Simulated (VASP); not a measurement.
# Band gap of TeO2 at several levels of theory, part 2 of 3

How does the band gap of TeO2 depend on the functional? The starting structure is a measured crystal structure from the Crystallography Open Database. The atoms were first relaxed with LDA in that cell, in a run that isn't shown, and the relaxed structure is the one below. Meshes and data sets differ where the inputs say so.

VASP 6.6.1.

Results so far: LDA 2.880 eV; PBE 2.959 eV.

## (4) Bands with r2SCAN

Level of this step: r2SCAN; plane waves and PAW (Te, O) (VASP).

r2SCAN adds the kinetic-energy density, costs more than a GGA and is run with LASPH.

Input file INCAR:

```
SYSTEM = TeO2
PREC = Accurate
ENCUT = 460
EDIFF = 1E-06
NELM = 100
ISMEAR = 0
SIGMA = 0.03
LREAL = .FALSE.
ALGO = Normal
METAGGA = R2SCAN
LASPH = .TRUE.
NBANDS = 64
LORBIT = 11
LWAVE = .FALSE.
LCHARG = .FALSE.
KPAR = 8
NCORE = 2
```

Input file POSCAR:

```
TeO2
1.0
    4.8082000000      0.0000000000      0.0000000000
    0.0000000000      4.8082000000      0.0000000000
    0.0000000000      0.0000000000      7.6120000000
Te O
4 8
Direct
    0.5234175013      0.4765824987      0.7500000000
    0.9765824987      0.9765824987      0.5000000000
    0.4765824987      0.5234175013      0.2500000000
    0.0234175013      0.0234175013      0.0000000000
    0.2547656940      0.1401051468      0.8108979313
    0.3598948532      0.7547656940      0.0608979313
    0.7452343060      0.8598948532      0.3108979313
    0.6401051468      0.2452343060      0.5608979313
    0.7547656940      0.3598948532      0.9391020687
    0.8598948532      0.7452343060      0.6891020687
    0.2452343060      0.6401051468      0.4391020687
    0.1401051468      0.2547656940      0.1891020687
```

Input file KPOINTS:

```
Automatic mesh
0
Gamma
4 4 4
0 0 0
```

Input file KPOINTS_OPT:

```
Line mode
8
Line-mode
Reciprocal
  0.00000000   0.00000000   0.00000000 GAMMA
  0.00000000   0.50000000   0.00000000 X

  0.00000000   0.50000000   0.00000000 X
  0.50000000   0.50000000   0.00000000 M

  0.50000000   0.50000000   0.00000000 M
  0.00000000   0.00000000   0.00000000 GAMMA

  0.00000000   0.00000000   0.00000000 GAMMA
  0.00000000   0.00000000   0.50000000 Z

  0.00000000   0.00000000   0.50000000 Z
  0.00000000   0.50000000   0.50000000 R

  0.00000000   0.50000000   0.50000000 R
  0.50000000   0.50000000   0.50000000 A

  0.50000000   0.50000000   0.50000000 A
  0.00000000   0.00000000   0.50000000 Z

  0.00000000   0.50000000   0.00000000 X
  0.00000000   0.50000000   0.50000000 R

  0.50000000   0.50000000   0.00000000 M
  0.50000000   0.50000000   0.50000000 A
```

PAW data sets: Te and O (PBE family, release 64).

Command:

```sh
> mpirun -np 16 vasp_std
```

What it wrote:

```text
[banner, memory and clock lines left out]
running   16 mpi-ranks, on    1 nodes
[...]
|                                                                             |
|               ----> ADVICE to this user running VASP <----                  |
|                                                                             |
|     You enforced a specific xc type in the INCAR file but a different       |
|     [... a line on the potential file left out ...]
|     I HOPE YOU KNOW WHAT YOU ARE DOING!                                     |
|                                                                             |

 LDA part: xc-table for (None), standard interpolation
 POSCAR, INCAR and KPOINTS ok, starting setup
[...]
entering main loop
       N       E                     dE             d eps       ncg     rms          rms(c)
DAV:   1     0.258407924578E+03    0.25841E+03   -0.32769E+04  2304   0.952E+02
DAV:   2    -0.170747620190E+03   -0.42916E+03   -0.40964E+03  2888   0.234E+02
[...]
1 F= -.16261576E+03 E0= -.16261576E+03  d E =-.466564E-20
 Start KPOINTS_OPT (optional k-point list driver)
k-point batch [1-18\72]
       N       E                     dE             ncg
DAV:   1     0.437825408411E+04   -0.19375E+05     2304
DAV:   2    -0.303190305149E+04   -0.74102E+04     2880
DAV:   3    -0.351215925599E+04   -0.48026E+03     2776
DAV:   4    -0.351698502203E+04   -0.48258E+01     2664
DAV:   5    -0.351706675755E+04   -0.81736E-01     2752
DAV:   6    -0.351706911039E+04   -0.23528E-02     2696
DAV:   7    -0.351706919442E+04   -0.84031E-04     2784
DAV:   8    -0.351706919767E+04   -0.32536E-05     2296
DAV:   9    -0.351706919781E+04   -0.13450E-06     1648
[...]
k-point batch [55-72\72]
       N       E                     dE             ncg
DAV:   1     0.446790568441E+04   -0.24568E+05     2304
DAV:   2    -0.300675498315E+04   -0.74747E+04     2896
DAV:   3    -0.350077538563E+04   -0.49402E+03     2800
DAV:   4    -0.350585903315E+04   -0.50836E+01     2656
DAV:   5    -0.350594442494E+04   -0.85392E-01     2736
DAV:   6    -0.350594689892E+04   -0.24740E-02     2696
DAV:   7    -0.350594698651E+04   -0.87586E-04     2736
DAV:   8    -0.350594698986E+04   -0.33504E-05     2232
DAV:   9    -0.350594699000E+04   -0.14123E-06     1616
```

It took 99 s on 16 MPI ranks of Intel Xeon 6975P-C (Granite Rapids), shared host; peak memory 4.9 GiB; 17 min of CPU time.

Parts of OUTCAR (step 4):

```text
  Total       -0.9788142     -0.9788142     -2.8922808      0.0000000      0.0000000      0.0000000
  in kB       -8.9114223     -8.9114223    -26.3322041      0.0000000      0.0000000      0.0000000
  external PRESSURE =     -14.7183496 kB  Pullay stress =       0.0000000 kB

 POSITION                                       TOTAL-FORCE (eV/Angst)
 -----------------------------------------------------------------------------------
      2.51670      2.29150      5.70900         0.204199     -0.204199      0.000000
      4.69560      4.69560      3.80600        -0.204199     -0.204199      0.000000
      2.29150      2.51670      1.90300        -0.204199      0.204199      0.000000
      0.11260      0.11260      0.00000         0.204199      0.204199      0.000000
      1.22496      0.67365      6.17256        -0.090085     -0.042502      0.266387
      1.73045      3.62906      0.46356         0.042502     -0.090085      0.266387
      3.58324      4.13455      2.36656         0.090085      0.042502      0.266387
      3.07775      1.17914      4.26956        -0.042502      0.090085      0.266387
      3.62906      1.73045      7.14844        -0.090085      0.042502     -0.266387
      4.13455      3.58324      5.24544         0.042502      0.090085     -0.266387
      1.17914      3.07775      3.34244         0.090085     -0.042502     -0.266387
      0.67365      1.22496      1.43944        -0.042502     -0.090085     -0.266387
 -----------------------------------------------------------------------------------
    total drift:                                0.000000     -0.000000     -0.000000

  FREE ENERGIE OF THE ION-ELECTRON SYSTEM (eV)
  ---------------------------------------------------
  free  energy   TOTEN  =      -162.6157632476 eV

  energy  without entropy=     -162.6157632476  energy(sigma->0) =     -162.61576325

[... 2 parts as in an earlier step ...]

[... 1 further part left out ...]
[key lines of the parts left out:]
E-fermi :   4.7777
```

r2SCAN gives a least gap of 3.341 eV, and a least direct gap of 3.417 eV. The least gap is +0.462 eV from that of LDA.

## (5) Bands with TB-mBJ

TB-mBJ is a local potential fitted to gaps: it costs far less than a hybrid but gives no energy. Its energies, forces and stress mean nothing.

INCAR: that of step 4 with these lines changed.

```diff
@@ -4,3 +4,3 @@
 EDIFF = 1E-06
-NELM = 100
+NELM = 150
 ISMEAR = 0
@@ -9,3 +9,3 @@
 ALGO = Normal
-METAGGA = R2SCAN
+METAGGA = MBJ
 LASPH = .TRUE.
```

POSCAR is that of step 4.

KPOINTS is that of step 4.

KPOINTS_OPT is that of step 4.

Command:

```sh
> mpirun -np 16 vasp_std
```

What it wrote:

```text
[banner, memory and clock lines left out]
running   16 mpi-ranks, on    1 nodes
[...]
[... a notice as in an earlier step ...]

 LDA part: xc-table for (None), standard interpolation
 POSCAR, INCAR and KPOINTS ok, starting setup
[...]
entering main loop
       N       E                     dE             d eps       ncg     rms          rms(c)
DAV:   1     0.177245162448E+04    0.17725E+04   -0.32220E+04  2304   0.932E+02
DAV:   2     0.134958066431E+04   -0.42287E+03   -0.40325E+03  2856   0.231E+02
DAV:   3     0.132070931959E+04   -0.28871E+02   -0.28525E+02  2736   0.595E+01
DAV:   4     0.132045889567E+04   -0.25042E+00   -0.25028E+00  2624   0.615E+00
[...]
DAV:  55     0.135267647686E+04    0.14573E-05    0.63669E-12  1168   0.107E-05    0.101E-05
DAV:  56     0.135267647919E+04    0.23299E-05    0.16999E-12  1152   0.555E-06    0.221E-05
DAV:  57     0.135267647889E+04   -0.29780E-06    0.17163E-12  1152   0.291E-06
   1 F= 0.13526765E+04 E0= 0.13526765E+04  d E =-.233670E-18
 Start KPOINTS_OPT (optional k-point list driver)
k-point batch [1-18\72]
       N       E                     dE             ncg
DAV:   1     0.583484611346E+04   -0.17919E+05     2304
DAV:   2    -0.167554972005E+04   -0.75104E+04     2872
DAV:   3    -0.213838875855E+04   -0.46284E+03     2784
DAV:   4    -0.214317327626E+04   -0.47845E+01     2688
DAV:   5    -0.214324380278E+04   -0.70527E-01     2736
DAV:   6    -0.214324551406E+04   -0.17113E-02     2728
DAV:   7    -0.214324556610E+04   -0.52045E-04     2752
DAV:   8    -0.214324556784E+04   -0.17389E-05     2320
DAV:   9    -0.214324556790E+04   -0.56324E-07     1688
[...]
k-point batch [55-72\72]
       N       E                     dE             ncg
DAV:   1     0.591625704479E+04   -0.23120E+05     2304
DAV:   2    -0.165121031195E+04   -0.75675E+04     2872
DAV:   3    -0.212868999318E+04   -0.47748E+03     2784
DAV:   4    -0.213376666965E+04   -0.50767E+01     2704
DAV:   5    -0.213384090155E+04   -0.74232E-01     2680
DAV:   6    -0.213384267555E+04   -0.17740E-02     2736
DAV:   7    -0.213384272849E+04   -0.52937E-04     2696
DAV:   8    -0.213384273020E+04   -0.17130E-05     2336
DAV:   9    -0.213384273027E+04   -0.64808E-07     1592
```

Run time: 84 s. Hardware: 16 MPI ranks; peak memory 5.4 GiB; 15 min of CPU time.

Parts of OUTCAR (step 5):

```text
  Total       33.8512078     33.8512078     31.2889831      0.0000000      0.0000000     -0.0000000
  in kB      308.1916891    308.1916891    284.8644167      0.0000000      0.0000000     -0.0000000
  external PRESSURE =     300.4159316 kB  Pullay stress =       0.0000000 kB

 POSITION                                       TOTAL-FORCE (eV/Angst)
 -----------------------------------------------------------------------------------
      2.51670      2.29150      5.70900        -4.032443      4.032443      0.000000
      4.69560      4.69560      3.80600         4.032443      4.032443      0.000000
      2.29150      2.51670      1.90300         4.032443     -4.032443      0.000000
      0.11260      0.11260      0.00000        -4.032443     -4.032443      0.000000
      1.22496      0.67365      6.17256         0.572002     -0.336588     -1.823740
      1.73045      3.62906      0.46356         0.336588      0.572002     -1.823740
      3.58324      4.13455      2.36656        -0.572002      0.336588     -1.823740
      3.07775      1.17914      4.26956        -0.336588     -0.572002     -1.823740
      3.62906      1.73045      7.14844         0.572002      0.336588      1.823740
      4.13455      3.58324      5.24544         0.336588     -0.572002      1.823740
      1.17914      3.07775      3.34244        -0.572002     -0.336588      1.823740
      0.67365      1.22496      1.43944        -0.336588      0.572002      1.823740
 -----------------------------------------------------------------------------------
    total drift:                                0.000000     -0.000000     -0.000000

  FREE ENERGIE OF THE ION-ELECTRON SYSTEM (eV)
  ---------------------------------------------------
  free  energy   TOTEN  =      1352.6764788873 eV

  energy  without entropy=     1352.6764788873  energy(sigma->0) =     1352.67647889

[... 2 parts as in an earlier step ...]

[... 1 further part left out ...]
[key lines of the parts left out:]
E-fermi :   5.7935
```

TB-mBJ gives a least gap of 3.750 eV, and a least direct gap of 3.801 eV. The least gap is +0.871 eV from that of LDA.

## (6) Bands with LDA + spin-orbit coupling

Spin-orbit coupling is switched on in this step.

Input file INCAR:

```
SYSTEM = TeO2
PREC = Accurate
ENCUT = 460
EDIFF = 1E-06
NELM = 100
ISMEAR = 0
SIGMA = 0.03
LREAL = .FALSE.
ALGO = Normal
GGA = CA
LNONCOLLINEAR = .TRUE.
MAGMOM = 0 0 0 0 0 0 0 0 0 0 0 0 0 0 0 0 0 0 0 0 0 0 0 0 0 0 0 0 0 0 0 0 0 0 0 0
NBANDS = 96
GGA_COMPAT = .FALSE.
LASPH = .TRUE.
LSORBIT = .TRUE.
LORBIT = 11
LWAVE = .FALSE.
LCHARG = .FALSE.
KPAR = 8
NCORE = 2
```

POSCAR is that of step 5.

KPOINTS is that of step 5.

KPOINTS_OPT is that of step 5.

The projector-augmented-wave data sets are Te and O (LDA family, release 64).

Command:

```sh
> mpirun -np 16 vasp_ncl
```

What it wrote:

```text
[... set-up lines as in an earlier step ...]
 entering main loop
       N       E                     dE             d eps       ncg     rms          rms(c)
DAV:   1     0.433765044861E+03    0.43377E+03   -0.32765E+04  3456   0.124E+03
DAV:   2    -0.481013057308E+02   -0.48187E+03   -0.46030E+03  4328   0.282E+02
DAV:   3    -0.879138310119E+02   -0.39813E+02   -0.39109E+02  3992   0.852E+01
DAV:   4    -0.886938443856E+02   -0.78001E+00   -0.77108E+00  4120   0.122E+01
[...]
DAV:  14    -0.739772496227E+02    0.51003E-04   -0.54340E-05  3600   0.360E-02    0.330E-01
DAV:  15    -0.739772320009E+02    0.17622E-04   -0.46374E-05  3728   0.333E-02    0.621E-02
DAV:  16    -0.739772322841E+02   -0.28321E-06   -0.13130E-06  2648   0.523E-03
   1 F= -.73977232E+02 E0= -.73977232E+02  d E =-.330532E-12  mag=    -0.0000    -0.0000    -0.0000
 Start KPOINTS_OPT (optional k-point list driver)
k-point batch [1-18\72]
       N       E                     dE             ncg
DAV:   1     0.590373767500E+04   -0.15753E+05     3456
DAV:   2    -0.222875360060E+04   -0.81325E+04     4352
DAV:   3    -0.289620849649E+04   -0.66745E+03     4040
DAV:   4    -0.291113547360E+04   -0.14927E+02     4264
DAV:   5    -0.291149383669E+04   -0.35836E+00     4040
DAV:   6    -0.291150616396E+04   -0.12327E-01     4128
DAV:   7    -0.291150656475E+04   -0.40079E-03     4072
DAV:   8    -0.291150658272E+04   -0.17969E-04     3696
DAV:   9    -0.291150658346E+04   -0.74444E-06     2656
[...]
k-point batch [55-72\72]
       N       E                     dE             ncg
DAV:   1     0.595976991583E+04   -0.22036E+05     3456
DAV:   2    -0.221289876603E+04   -0.81727E+04     4416
DAV:   3    -0.288585142631E+04   -0.67295E+03     4024
DAV:   4    -0.290039465534E+04   -0.14543E+02     4296
DAV:   5    -0.290069958088E+04   -0.30493E+00     3992
DAV:   6    -0.290070897077E+04   -0.93899E-02     4016
DAV:   7    -0.290070934062E+04   -0.36985E-03     3936
DAV:   8    -0.290070935888E+04   -0.18260E-04     3560
DAV:   9    -0.290070935972E+04   -0.83808E-06     2480
```

Wall time 2.1 min (16 MPI ranks); peak memory 9.1 GiB; 26 min of CPU time.

OUTCAR, selected parts (step 6):

```text
  Total       -3.2529928     -3.2529928     -5.4594084      0.0000000      0.0000000     -0.0000000
  in kB      -29.6162360    -29.6162360    -49.7041140      0.0000000      0.0000000     -0.0000000
  external PRESSURE =     -36.3121953 kB  Pullay stress =       0.0000000 kB

 POSITION                                       TOTAL-FORCE (eV/Angst)
 -----------------------------------------------------------------------------------
      2.51670      2.29150      5.70900        -0.016259      0.016259     -0.000000
      4.69560      4.69560      3.80600         0.016259      0.016259     -0.000000
      2.29150      2.51670      1.90300         0.016259     -0.016259     -0.000000
      0.11260      0.11260      0.00000        -0.016259     -0.016259      0.000000
      1.22496      0.67365      6.17256         0.001075     -0.003555      0.003885
      1.73045      3.62906      0.46356         0.003555      0.001075      0.003885
      3.58324      4.13455      2.36656        -0.001075      0.003555      0.003885
      3.07775      1.17914      4.26956        -0.003555     -0.001075      0.003885
      3.62906      1.73045      7.14844         0.001075      0.003555     -0.003885
      4.13455      3.58324      5.24544         0.003555     -0.001075     -0.003885
      1.17914      3.07775      3.34244        -0.001075     -0.003555     -0.003885
      0.67365      1.22496      1.43944        -0.003555      0.001075     -0.003885
 -----------------------------------------------------------------------------------
    total drift:                                0.000000     -0.000000     -0.000000

  FREE ENERGIE OF THE ION-ELECTRON SYSTEM (eV)
  ---------------------------------------------------
[...]
1        0.000   0.000   0.000   0.000
    2       -0.000  -0.000  -0.000  -0.000
    3       -0.000  -0.000  -0.000  -0.000
    4        0.000   0.000   0.000   0.000
    5       -0.000  -0.000   0.000  -0.000
    6        0.000  -0.000   0.000  -0.000
    7        0.000   0.000   0.000   0.000
    8       -0.000   0.000   0.000   0.000
    9       -0.000  -0.000   0.000  -0.000
   10        0.000  -0.000   0.000  -0.000
   11        0.000   0.000   0.000   0.000
   12       -0.000   0.000   0.000   0.000
--------------------------------------------------
tot         -0.000  -0.000   0.000  -0.000

 magnetization (y)
# of ion       s       p       d       tot
------------------------------------------
    1       -0.000  -0.000  -0.000  -0.000
    2       -0.000  -0.000  -0.000  -0.000
    3        0.000   0.000   0.000   0.000
    4        0.000   0.000   0.000   0.000
    5       -0.000   0.000   0.000   0.000
    6       -0.000  -0.000   0.000  -0.000
    7        0.000  -0.000   0.000  -0.000
    8        0.000   0.000   0.000   0.000
    9        0.000  -0.000   0.000  -0.000
   10        0.000   0.000   0.000   0.000
   11       -0.000   0.000   0.000   0.000
   12       -0.000  -0.000   0.000  -0.000
--------------------------------------------------
tot          0.000   0.000   0.000   0.000

 magnetization (z)
# of ion       s       p       d       tot
------------------------------------------
    1        0.000   0.000   0.000   0.000
    2       -0.000   0.000  -0.000  -0.000
    3       -0.000  -0.000   0.000  -0.000
    4        0.000   0.000   0.000   0.000
    5        0.000  -0.000   0.000  -0.000
    6        0.000  -0.000   0.000  -0.000
    7        0.000  -0.000   0.000  -0.000
    8        0.000  -0.000   0.000  -0.000
    9       -0.000   0.000   0.000   0.000
   10       -0.000   0.000   0.000   0.000
   11       -0.000   0.000   0.000   0.000
   12       -0.000   0.000   0.000   0.000
--------------------------------------------------
tot          0.000  -0.000   0.000  -0.000

[... 1 part as in an earlier step ...]

[... 2 further parts left out ...]
[key lines of the parts left out:]
E-fermi :   4.7913
```

LDA + spin-orbit coupling gives a least gap of 2.795 eV, and a least direct gap of 2.887 eV. The least gap is -0.085 eV from that of LDA.

(Part 2 of 3 ends here.)

[Lines on the potential files, build, host, timing and source positions are cut from VASP's logs without a mark.]

[Logs are printed without paths, hosts, clocks, repeated set-up lines and the standing remarks that a program may print on its own settings, such as how far it seeks lower states.]

[Hosts, paths, dates, database ids (printed as entryN), source tags and the programs' standing remarks are cut or masked in the printed files.]
